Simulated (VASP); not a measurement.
**SiO2: convergence with the number of MPI ranks and speed settings**

A convergence test on SiO2: the number of MPI ranks and speed settings. The series runs use r2SCAN. The number of MPI ranks tried: 1 ranks; 2 ranks; 4 ranks; 8 ranks. The speed settings tried: KPAR = 1, NCORE = 1; KPAR = 1, NCORE = 2; KPAR = 1, NCORE = 8; KPAR = 2, NCORE = 1; KPAR = 2, NCORE = 4; KPAR = 8, NCORE = 1; LREAL = Auto; NSIM = 1; NSIM = 8; ALGO = Fast; ISYM = 0; PREC = Normal; LPLANE = .FALSE.. The start is a cell from a database of measured crystal structures.

Main program and level: VASP 6.6.1; r2SCAN; plane waves and PAW (Si, O).

## (1) Set-up

The structure is trigonal, space group P3_221 (No. 154). Conventional cell: a = 4.916 Å, b = 4.916 Å, c = 5.408 Å, α = 90.00°, β = 90.00°, γ = 120.00°. Nearest to Si lie 4 O at 1.61 Å. Nearest to O lie 2 Si at 1.61 Å. Farther neighbours and most contacts between anions are not listed.

## (2) Number of MPI ranks: 1 ranks

The same run on more MPI ranks shows how well it scales. r2SCAN adds the kinetic-energy density, costs more than a GGA and is run with LASPH.

Input file INCAR:

```
SYSTEM = SiO2
PREC = Accurate
ENCUT = 520
EDIFF = 1E-06
NELM = 100
ISMEAR = -1
SIGMA = 0.05
LREAL = .FALSE.
ALGO = Normal
METAGGA = R2SCAN
LASPH = .TRUE.
NBANDS = 33
LORBIT = 11
LWAVE = .FALSE.
LCHARG = .FALSE.
ISIF = 2
```

Input file POSCAR:

```
SiO2
1.0
    4.9163600000      0.0000000000      0.0000000000
   -2.4581800000      4.2576926541      0.0000000000
    0.0000000000      0.0000000000      5.4084000000
Si O
3 6
Direct
    0.4697300000      0.0000000000      0.6666666667
    0.0000000000      0.4697300000      0.3333333333
    0.5302700000      0.5302700000      0.0000000000
    0.4135400000      0.2675800000      0.7855800000
    0.7324200000      0.1459600000      0.4522466667
    0.8540400000      0.5864600000      0.1189133333
    0.2675800000      0.4135400000      0.2144200000
    0.1459600000      0.7324200000      0.5477533333
    0.5864600000      0.8540400000      0.8810866667
```

Input file KPOINTS:

```
Automatic mesh
0
Gamma
6 6 5
0 0 0
```

The projector-augmented-wave data sets are Si and O (PBE family, release 64).

Started as:

```console
mpirun -np 1 vasp_std
```

Log:

```text
[banner, memory and clock lines left out]
running    1 mpi-ranks, on    1 nodes
 distrk:  each k-point on    1 cores,    1 groups
 distr:  one band on    1 cores,    1 groups

 POSCAR found type information on POSCAR SiO
 POSCAR found :  2 types and       9 ions
|                                                                             |
|               ----> ADVICE to this user running VASP <----                  |
|                                                                             |
|     You enforced a specific xc type in the INCAR file but a different       |
|     [... a line on the potential file left out ...]
|     I HOPE YOU KNOW WHAT YOU ARE DOING!                                     |
|                                                                             |

 LDA part: xc-table for (None), standard interpolation
 POSCAR, INCAR and KPOINTS ok, starting setup
 FFT: planning ... GRIDC
 FFT: planning ... GRID_SOFT
 FFT: planning ... GRID
 WAVECAR not read
 entering main loop
       N       E                     dE             d eps       ncg     rms          rms(c)
DAV:   1     0.253507970292E+03    0.25351E+03   -0.25960E+04  1782   0.138E+03
DAV:   2    -0.947103840933E+02   -0.34822E+03   -0.33494E+03  2279   0.316E+02
DAV:   3    -0.112966551709E+03   -0.18256E+02   -0.18184E+02  2242   0.764E+01
DAV:   4    -0.113155940330E+03   -0.18939E+00   -0.18920E+00  2220   0.874E+00
DAV:   5    -0.113158592744E+03   -0.26524E-02   -0.26516E-02  2252   0.102E+00    0.262E+01
DAV:   6    -0.889393086864E+02    0.24219E+02   -0.20915E+01  2117   0.238E+01    0.149E+01
DAV:   7    -0.893013792385E+02   -0.36207E+00   -0.28278E+00  2211   0.885E+00    0.537E+00
DAV:   8    -0.894031604358E+02   -0.10178E+00   -0.19900E-01  2124   0.310E+00    0.165E+00
DAV:   9    -0.894232861467E+02   -0.20126E-01   -0.77317E-02  2180   0.157E+00    0.468E-01
DAV:  10    -0.894241542614E+02   -0.86811E-03   -0.26525E-03  2204   0.321E-01    0.156E-01
DAV:  11    -0.894245558216E+02   -0.40156E-03   -0.39032E-04  2092   0.145E-01    0.440E-02
DAV:  12    -0.894245487505E+02    0.70711E-05   -0.15705E-05  2236   0.268E-02    0.218E-02
DAV:  13    -0.894245482203E+02    0.53022E-06   -0.43665E-06  1988   0.124E-02
   1 F= -.89424548E+02 E0= -.89424548E+02  d E =-.723666E-10
```

Run time: 7.7 min. Hardware: 1 MPI rank of AMD EPYC 7R43, shared host; peak memory 0.23 GiB.

The logs omit lines about the potential files and the build; timing stands in the text.

OUTCAR, selected parts (step 2):

```text
ion  position               nearest neighbor table
   1  0.470  0.000  0.667-   4 1.61   8 1.61   9 1.61   5 1.61   3 3.06   3 3.06   2 3.06   2 3.06

  LATTYP: Found a hexagonal cell.
 ALAT       =     4.9163600000
 C/A-ratio  =     1.1000821746

 Subroutine GETGRP returns: Found  6 space group operations
 (whereof  2 operations were pure point group operations)

The static configuration has the point symmetry C_2 .
 The point group associated with its full space group is D_3 .

 Found     27 irreducible k-points:

   k-points           NKPTS =     27   k-points in BZ     NKDIM =     27   number of bands    NBANDS=     33

   dimension x,y,z NGX =    40 NGY =   40 NGZ =   40
   dimension x,y,z NGXF=    80 NGYF=   80 NGZF=   80

   ENCUT  =  520.0 eV  38.22 Ry    6.18 a.u.   9.14  9.14 10.06*2*pi/ulx,y,z

   NELECT =      48.0000    total number of electrons

 k-points in reciprocal lattice and weights: Automatic mesh
   0.00000000  0.00000000  0.00000000       0.006
   0.16666667  0.00000000  0.00000000       0.033
   0.33333333  0.00000000  0.00000000       0.033
   0.50000000  0.00000000  0.00000000       0.017
   0.16666667  0.16666667  0.00000000       0.033
   0.33333333  0.16666667  0.00000000       0.067
   0.33333333  0.33333333  0.00000000       0.011
   0.00000000  0.00000000  0.20000000       0.011
   0.16666667  0.00000000  0.20000000       0.033
[...]
-0.16666667  0.50000000  0.40000000       0.067
   0.33333333  0.33333333  0.40000000       0.022

 average (electrostatic) potential at core
       1 -89.4778       2 -89.4778       3 -89.4778       4 -76.2138       5 -76.2138
       6 -76.2138       7 -76.2138       8 -76.2138       9 -76.2138

 E-fermi :   1.7506

 k-point     1 :       0.0000    0.0000    0.0000
  band No.  band energies     occupation
    ...
     20      -0.3915      2.00000
     21      -0.3915      2.00000
     22      -0.0651      2.00000
     23       0.3119      2.00000
     24       0.3119      2.00000
     25       7.2679      0.00000
     26      10.7253      0.00000
     27      10.7253      0.00000
     28      11.2506      0.00000
     29      11.2506      0.00000
    ...

 k-point     2 :       0.1667    0.0000    0.0000
  band No.  band energies     occupation
    ...
     20      -0.4498      2.00000
     21      -0.3895      2.00000
     22      -0.1672      2.00000
     23       0.3638      2.00000
     24       0.4014      2.00000
     25       7.6991      0.00000
     26      10.7271      0.00000
     27      10.8000      0.00000
     28      11.2868      0.00000
     29      11.3849      0.00000
    ...

 k-point     3 :       0.3333    0.0000    0.0000
  band No.  band energies     occupation
    ...
     20      -0.4967      2.00000
     21      -0.4105      2.00000
     22      -0.2137      2.00000
     23       0.3789      2.00000
     24       0.5374      2.00000
     25       8.7320      0.00000
     26      10.7784      0.00000
     27      10.9240      0.00000
     28      11.3866      0.00000
     29      11.7168      0.00000
    ...

  Total        1.1806891      1.1806891      1.1404025      0.0000000     -0.0000000      0.0000000
  in kB       16.7093413     16.7093413     16.1391980      0.0000000     -0.0000000      0.0000000
  external PRESSURE =      16.5192935 kB  Pullay stress =       0.0000000 kB

  energy-cutoff  :      520.00
  volume of cell :      113.21
      direct lattice vectors                 reciprocal lattice vectors
     4.916360000  0.000000000  0.000000000     0.203402517  0.117434498  0.000000000
    -2.458180000  4.257692654  0.000000000     0.000000000  0.234868996  0.000000000
     0.000000000  0.000000000  5.408400000     0.000000000  0.000000000  0.184897567

 POSITION                                       TOTAL-FORCE (eV/Angst)
 -----------------------------------------------------------------------------------
      2.30936      0.00000      3.60560         0.015956     -0.000000     -0.000000
     -1.15468      1.99997      1.80280        -0.007978      0.013818      0.000000
      1.30350      2.25773      0.00000        -0.007978     -0.013818      0.000000
      1.37535      1.13927      4.24873        -0.090269      0.040647     -0.019031
      3.24204      0.62145      2.44593         0.009933     -0.098499     -0.019031
      2.75714      2.49697      0.64313         0.080336      0.057852     -0.019031
      0.29896      1.76073      1.15967         0.080336     -0.057852      0.019031
     -1.08283      3.11842      2.96247        -0.090269     -0.040647      0.019031
      0.78386      3.63624      4.76527         0.009933      0.098499      0.019031
 -----------------------------------------------------------------------------------
    total drift:                               -0.000029     -0.000049      0.000000

  FREE ENERGIE OF THE ION-ELECTRON SYSTEM (eV)
  ---------------------------------------------------
  free  energy   TOTEN  =       -89.4245482203 eV

  energy  without entropy=      -89.4245482202  energy(sigma->0) =      -89.42454822

 total charge
# of ion       s       p       d       tot
------------------------------------------
    1        0.636   1.010   0.000   1.646
    2        0.636   1.010   0.000   1.646
    3        0.636   1.010   0.000   1.646
    4        1.556   3.733   0.000   5.289
    5        1.556   3.733   0.000   5.289
    6        1.556   3.733   0.000   5.289
    7        1.556   3.733   0.000   5.289
    8        1.556   3.733   0.000   5.289
    9        1.556   3.733   0.000   5.289
--------------------------------------------------
tot         11.248  25.428   0.000  36.676

[... 3 further parts left out ...]
```

The gap is read on the k-mesh alone, so it is an upper bound where the band edges lie off the mesh. The PAW data sets were made with PBE, which is usual practice but a small mismatch for other functionals.

Numbers from this step:

```yaml
electronic_steps: 13
electrons: 48
bands: 33
irreducible_k_points: 27
symmetry_operations: 6
free_energy_toten: -89.4245 eV
fermi_energy: 1.751 eV
pressure: 1.652 GPa
metallic: no
valence_top_at_k: 0.3333, 0.3333, 0
conduction_bottom_at_k: 0, 0, 0
least_direct_gap_at_k: 0, 0, 0
gap_on_the_k_mesh: 6.638 eV
least_direct_gap_on_the_k_mesh: 6.956 eV
```

The series starts at -9.9361 eV an atom and 1.65 GPa, after 13 cycles in 7.7 min.

## (3) Number of MPI ranks: 2 ranks

INCAR: that of step 2 with these lines changed.

```diff
@@ -15,2 +15,3 @@
 LCHARG = .FALSE.
+KPAR = 2
 ISIF = 2
```

POSCAR is that of step 2.

KPOINTS is that of step 2.

Started as:

```console
mpirun -np 2 vasp_std
```

Log:

```text
[banner, memory and clock lines left out]
running    2 mpi-ranks, on    1 nodes
[...]
[... a notice as in an earlier step ...]

 LDA part: xc-table for (None), standard interpolation
 POSCAR, INCAR and KPOINTS ok, starting setup
[...]
entering main loop
       N       E                     dE             d eps       ncg     rms          rms(c)
[... 6 cycles as in an earlier step ...]
DAV:   7    -0.893013792386E+02   -0.36207E+00   -0.28278E+00  2211   0.885E+00    0.537E+00
DAV:   8    -0.894031604357E+02   -0.10178E+00   -0.19900E-01  2124   0.310E+00    0.165E+00
[... 2 cycles as in an earlier step ...]
DAV:  11    -0.894245558215E+02   -0.40156E-03   -0.39032E-04  2092   0.145E-01    0.440E-02
DAV:  12    -0.894245487506E+02    0.70709E-05   -0.15705E-05  2236   0.268E-02    0.218E-02
DAV:  13    -0.894245482203E+02    0.53029E-06   -0.43665E-06  1988   0.124E-02
   1 F= -.89424548E+02 E0= -.89424548E+02  d E =-.723666E-10
```

The job ended after 4.1 min (2 MPI ranks; peak memory 0.48 GiB; 8.1 min of CPU time).

From OUTCAR (step 3):

```text
  Total        1.1806890      1.1806890      1.1404025     -0.0000000     -0.0000000      0.0000000
  in kB       16.7093412     16.7093412     16.1391979     -0.0000000     -0.0000000      0.0000000
  external PRESSURE =      16.5192934 kB  Pullay stress =       0.0000000 kB

 POSITION                                       TOTAL-FORCE (eV/Angst)
 -----------------------------------------------------------------------------------
      2.30936      0.00000      3.60560         0.015956     -0.000000      0.000000
     -1.15468      1.99997      1.80280        -0.007978      0.013818     -0.000000
      1.30350      2.25773      0.00000        -0.007978     -0.013818      0.000000
      1.37535      1.13927      4.24873        -0.090269      0.040647     -0.019031
      3.24204      0.62145      2.44593         0.009933     -0.098499     -0.019031
      2.75714      2.49697      0.64313         0.080336      0.057852     -0.019031
      0.29896      1.76073      1.15967         0.080336     -0.057852      0.019031
     -1.08283      3.11842      2.96247        -0.090269     -0.040647      0.019031
      0.78386      3.63624      4.76527         0.009933      0.098499      0.019031
 -----------------------------------------------------------------------------------
    total drift:                               -0.000029     -0.000049      0.000000

[... 4 parts as in an earlier step ...]

[... 1 further part left out ...]
[key lines of the parts left out:]
E-fermi :   1.7506
```

Against the first of the series the energy stays within 0.01 meV an atom and the pressure within 0.01 GPa, after 13 cycles in 4.1 min.

## (4) Number of MPI ranks: 4 ranks

INCAR: that of step 3 with these lines changed.

```diff
@@ -15,3 +15,3 @@
 LCHARG = .FALSE.
-KPAR = 2
+KPAR = 4
 ISIF = 2
```

POSCAR is that of step 3.

KPOINTS is that of step 3.

Started as:

```console
mpirun -np 4 vasp_std
```

Log:

```text
[banner, memory and clock lines left out]
running    4 mpi-ranks, on    1 nodes
[...]
[... a notice as in an earlier step ...]

 LDA part: xc-table for (None), standard interpolation
 POSCAR, INCAR and KPOINTS ok, starting setup
[...]
entering main loop
       N       E                     dE             d eps       ncg     rms          rms(c)
[... 9 cycles as in an earlier step ...]
DAV:  10    -0.894241542615E+02   -0.86811E-03   -0.26525E-03  2204   0.321E-01    0.156E-01
[... 1 cycle as in an earlier step ...]
DAV:  12    -0.894245487507E+02    0.70709E-05   -0.15705E-05  2236   0.268E-02    0.218E-02
DAV:  13    -0.894245482203E+02    0.53030E-06   -0.43665E-06  1988   0.124E-02
   1 F= -.89424548E+02 E0= -.89424548E+02  d E =-.723666E-10
```

The job ended after 2.3 min (4 MPI ranks; peak memory 1 GiB).

From OUTCAR (step 4):

```text
  Total        1.1806891      1.1806891      1.1404025      0.0000000      0.0000000      0.0000000
  in kB       16.7093414     16.7093414     16.1391980      0.0000000      0.0000000      0.0000000
  external PRESSURE =      16.5192936 kB  Pullay stress =       0.0000000 kB

 POSITION                                       TOTAL-FORCE (eV/Angst)
 -----------------------------------------------------------------------------------
      2.30936      0.00000      3.60560         0.015956     -0.000000      0.000000
     -1.15468      1.99997      1.80280        -0.007978      0.013818      0.000000
      1.30350      2.25773      0.00000        -0.007978     -0.013818      0.000000
      1.37535      1.13927      4.24873        -0.090269      0.040647     -0.019031
      3.24204      0.62145      2.44593         0.009933     -0.098499     -0.019031
      2.75714      2.49697      0.64313         0.080336      0.057852     -0.019031
      0.29896      1.76073      1.15967         0.080336     -0.057852      0.019031
     -1.08283      3.11842      2.96247        -0.090269     -0.040647      0.019031
      0.78386      3.63624      4.76527         0.009933      0.098499      0.019031
 -----------------------------------------------------------------------------------
    total drift:                               -0.000029     -0.000049      0.000000

  energy  without entropy=      -89.4245482203  energy(sigma->0) =      -89.42454822

[... 3 parts as in an earlier step ...]

[... 1 further part left out ...]
[key lines of the parts left out:]
E-fermi :   1.7506
```

Against the first of the series the energy stays within 0.01 meV an atom and the pressure within 0.01 GPa, after 13 cycles in 2.3 min.

## (5) Number of MPI ranks: 8 ranks

INCAR: that of step 4 with these lines changed.

```diff
@@ -15,3 +15,3 @@
 LCHARG = .FALSE.
-KPAR = 4
+KPAR = 8
 ISIF = 2
```

POSCAR is that of step 4.

KPOINTS is that of step 4.

Started as:

```console
mpirun -np 8 vasp_std
```

Log:

```text
[banner, memory and clock lines left out]
running    8 mpi-ranks, on    1 nodes
[...]
|                                                                             |
|           W    W    AA    RRRRR   N    N  II  N    N   GGGG   !!!           |
|           W    W   A  A   R    R  NN   N  II  NN   N  G    G  !!!           |
|           W    W  A    A  R    R  N N  N  II  N N  N  G       !!!           |
|           W WW W  AAAAAA  RRRRR   N  N N  II  N  N N  G  GGG   !            |
|           WW  WW  A    A  R   R   N   NN  II  N   NN  G    G                |
|           W    W  A    A  R    R  N    N  II  N    N   GGGG   !!!           |
|                                                                             |
|     For optimal performance we recommend to set                             |
|       NCORE = 2 up to number-of-cores-per-socket                            |
|     NCORE specifies how many cores store one orbital (NPAR=cpu/NCORE).      |
|     This setting can greatly improve the performance of VASP for DFT.       |
|     The default, NCORE=1 might be grossly inefficient on modern             |
|     multi-core architectures or massively parallel machines. Do your        |
|     Unfortunately you need to use the default for GW and RPA                |
|     calculations (for HF NCORE is supported but not extensively tested      |
|     yet).                                                                   |
|                                                                             |

 [... a notice as in an earlier step ...]

 LDA part: xc-table for (None), standard interpolation
 POSCAR, INCAR and KPOINTS ok, starting setup
[...]
entering main loop
       N       E                     dE             d eps       ncg     rms          rms(c)
[... 11 cycles as in an earlier step ...]
DAV:  12    -0.894245487505E+02    0.70710E-05   -0.15705E-05  2236   0.268E-02    0.218E-02
DAV:  13    -0.894245482203E+02    0.53024E-06   -0.43665E-06  1988   0.124E-02
   1 F= -.89424548E+02 E0= -.89424548E+02  d E =-.723666E-10
```

Wall time 2 min (8 MPI ranks); peak memory 2.2 GiB.

From OUTCAR (step 5):

```text
  Total        1.1806891      1.1806891      1.1404025      0.0000000      0.0000000      0.0000000
  in kB       16.7093414     16.7093414     16.1391981      0.0000000      0.0000000      0.0000000
  external PRESSURE =      16.5192936 kB  Pullay stress =       0.0000000 kB

 POSITION                                       TOTAL-FORCE (eV/Angst)
 -----------------------------------------------------------------------------------
      2.30936      0.00000      3.60560         0.015956      0.000000      0.000000
     -1.15468      1.99997      1.80280        -0.007978      0.013818      0.000000
      1.30350      2.25773      0.00000        -0.007978     -0.013818      0.000000
      1.37535      1.13927      4.24873        -0.090269      0.040647     -0.019031
      3.24204      0.62145      2.44593         0.009933     -0.098499     -0.019031
      2.75714      2.49697      0.64313         0.080336      0.057852     -0.019031
      0.29896      1.76073      1.15967         0.080336     -0.057852      0.019031
     -1.08283      3.11842      2.96247        -0.090269     -0.040647      0.019031
      0.78386      3.63624      4.76527         0.009933      0.098499      0.019031
 -----------------------------------------------------------------------------------
    total drift:                               -0.000029     -0.000049      0.000000

[... 4 parts as in an earlier step ...]

[... 1 further part left out ...]
[key lines of the parts left out:]
E-fermi :   1.7506
```

Against the first of the series the energy stays within 0.01 meV an atom and the pressure within 0.01 GPa, after 13 cycles in 2 min.

## (6) The number of MPI ranks series as a table

This step: convergence of r2SCAN results with the layout; plane waves and PAW (VASP 6.6.1).

Derived from the runs above.

Differences are taken from the run with 1 ranks. Results of the series, by row:

```tsv
setting	status	energy less the reference (meV/atom)	pressure (GPa)	largest force difference (meV/Å)	gap (eV)	SCF cycles	wall time (s)
1 ranks	converged	0	1.652	0	6.638	13	459.1
2 ranks	converged	0	1.652	0	6.638	13	243.1
4 ranks	converged	0	1.652	0	6.638	13	137
8 ranks	converged	0	1.652	0	6.638	13	118
```

(Part 1 of 4 ends here.)

[Lines on the potential files, build, host, timing and source positions are cut from VASP's logs without a mark.]

[Logs are printed without paths, hosts, clocks, repeated set-up lines and the standing remarks that a program may print on its own settings, such as how far it seeks lower states.]

[Hosts, paths, dates, database ids (printed as entryN), source tags and the programs' standing remarks are cut or masked in the printed files.]

[A measured line is paired with the nearest computed mode of its activity, which favours agreement.]

[In band tables of VASP the shares of atoms and orbitals are scaled to a sum of 1 inside the atoms' spheres.]
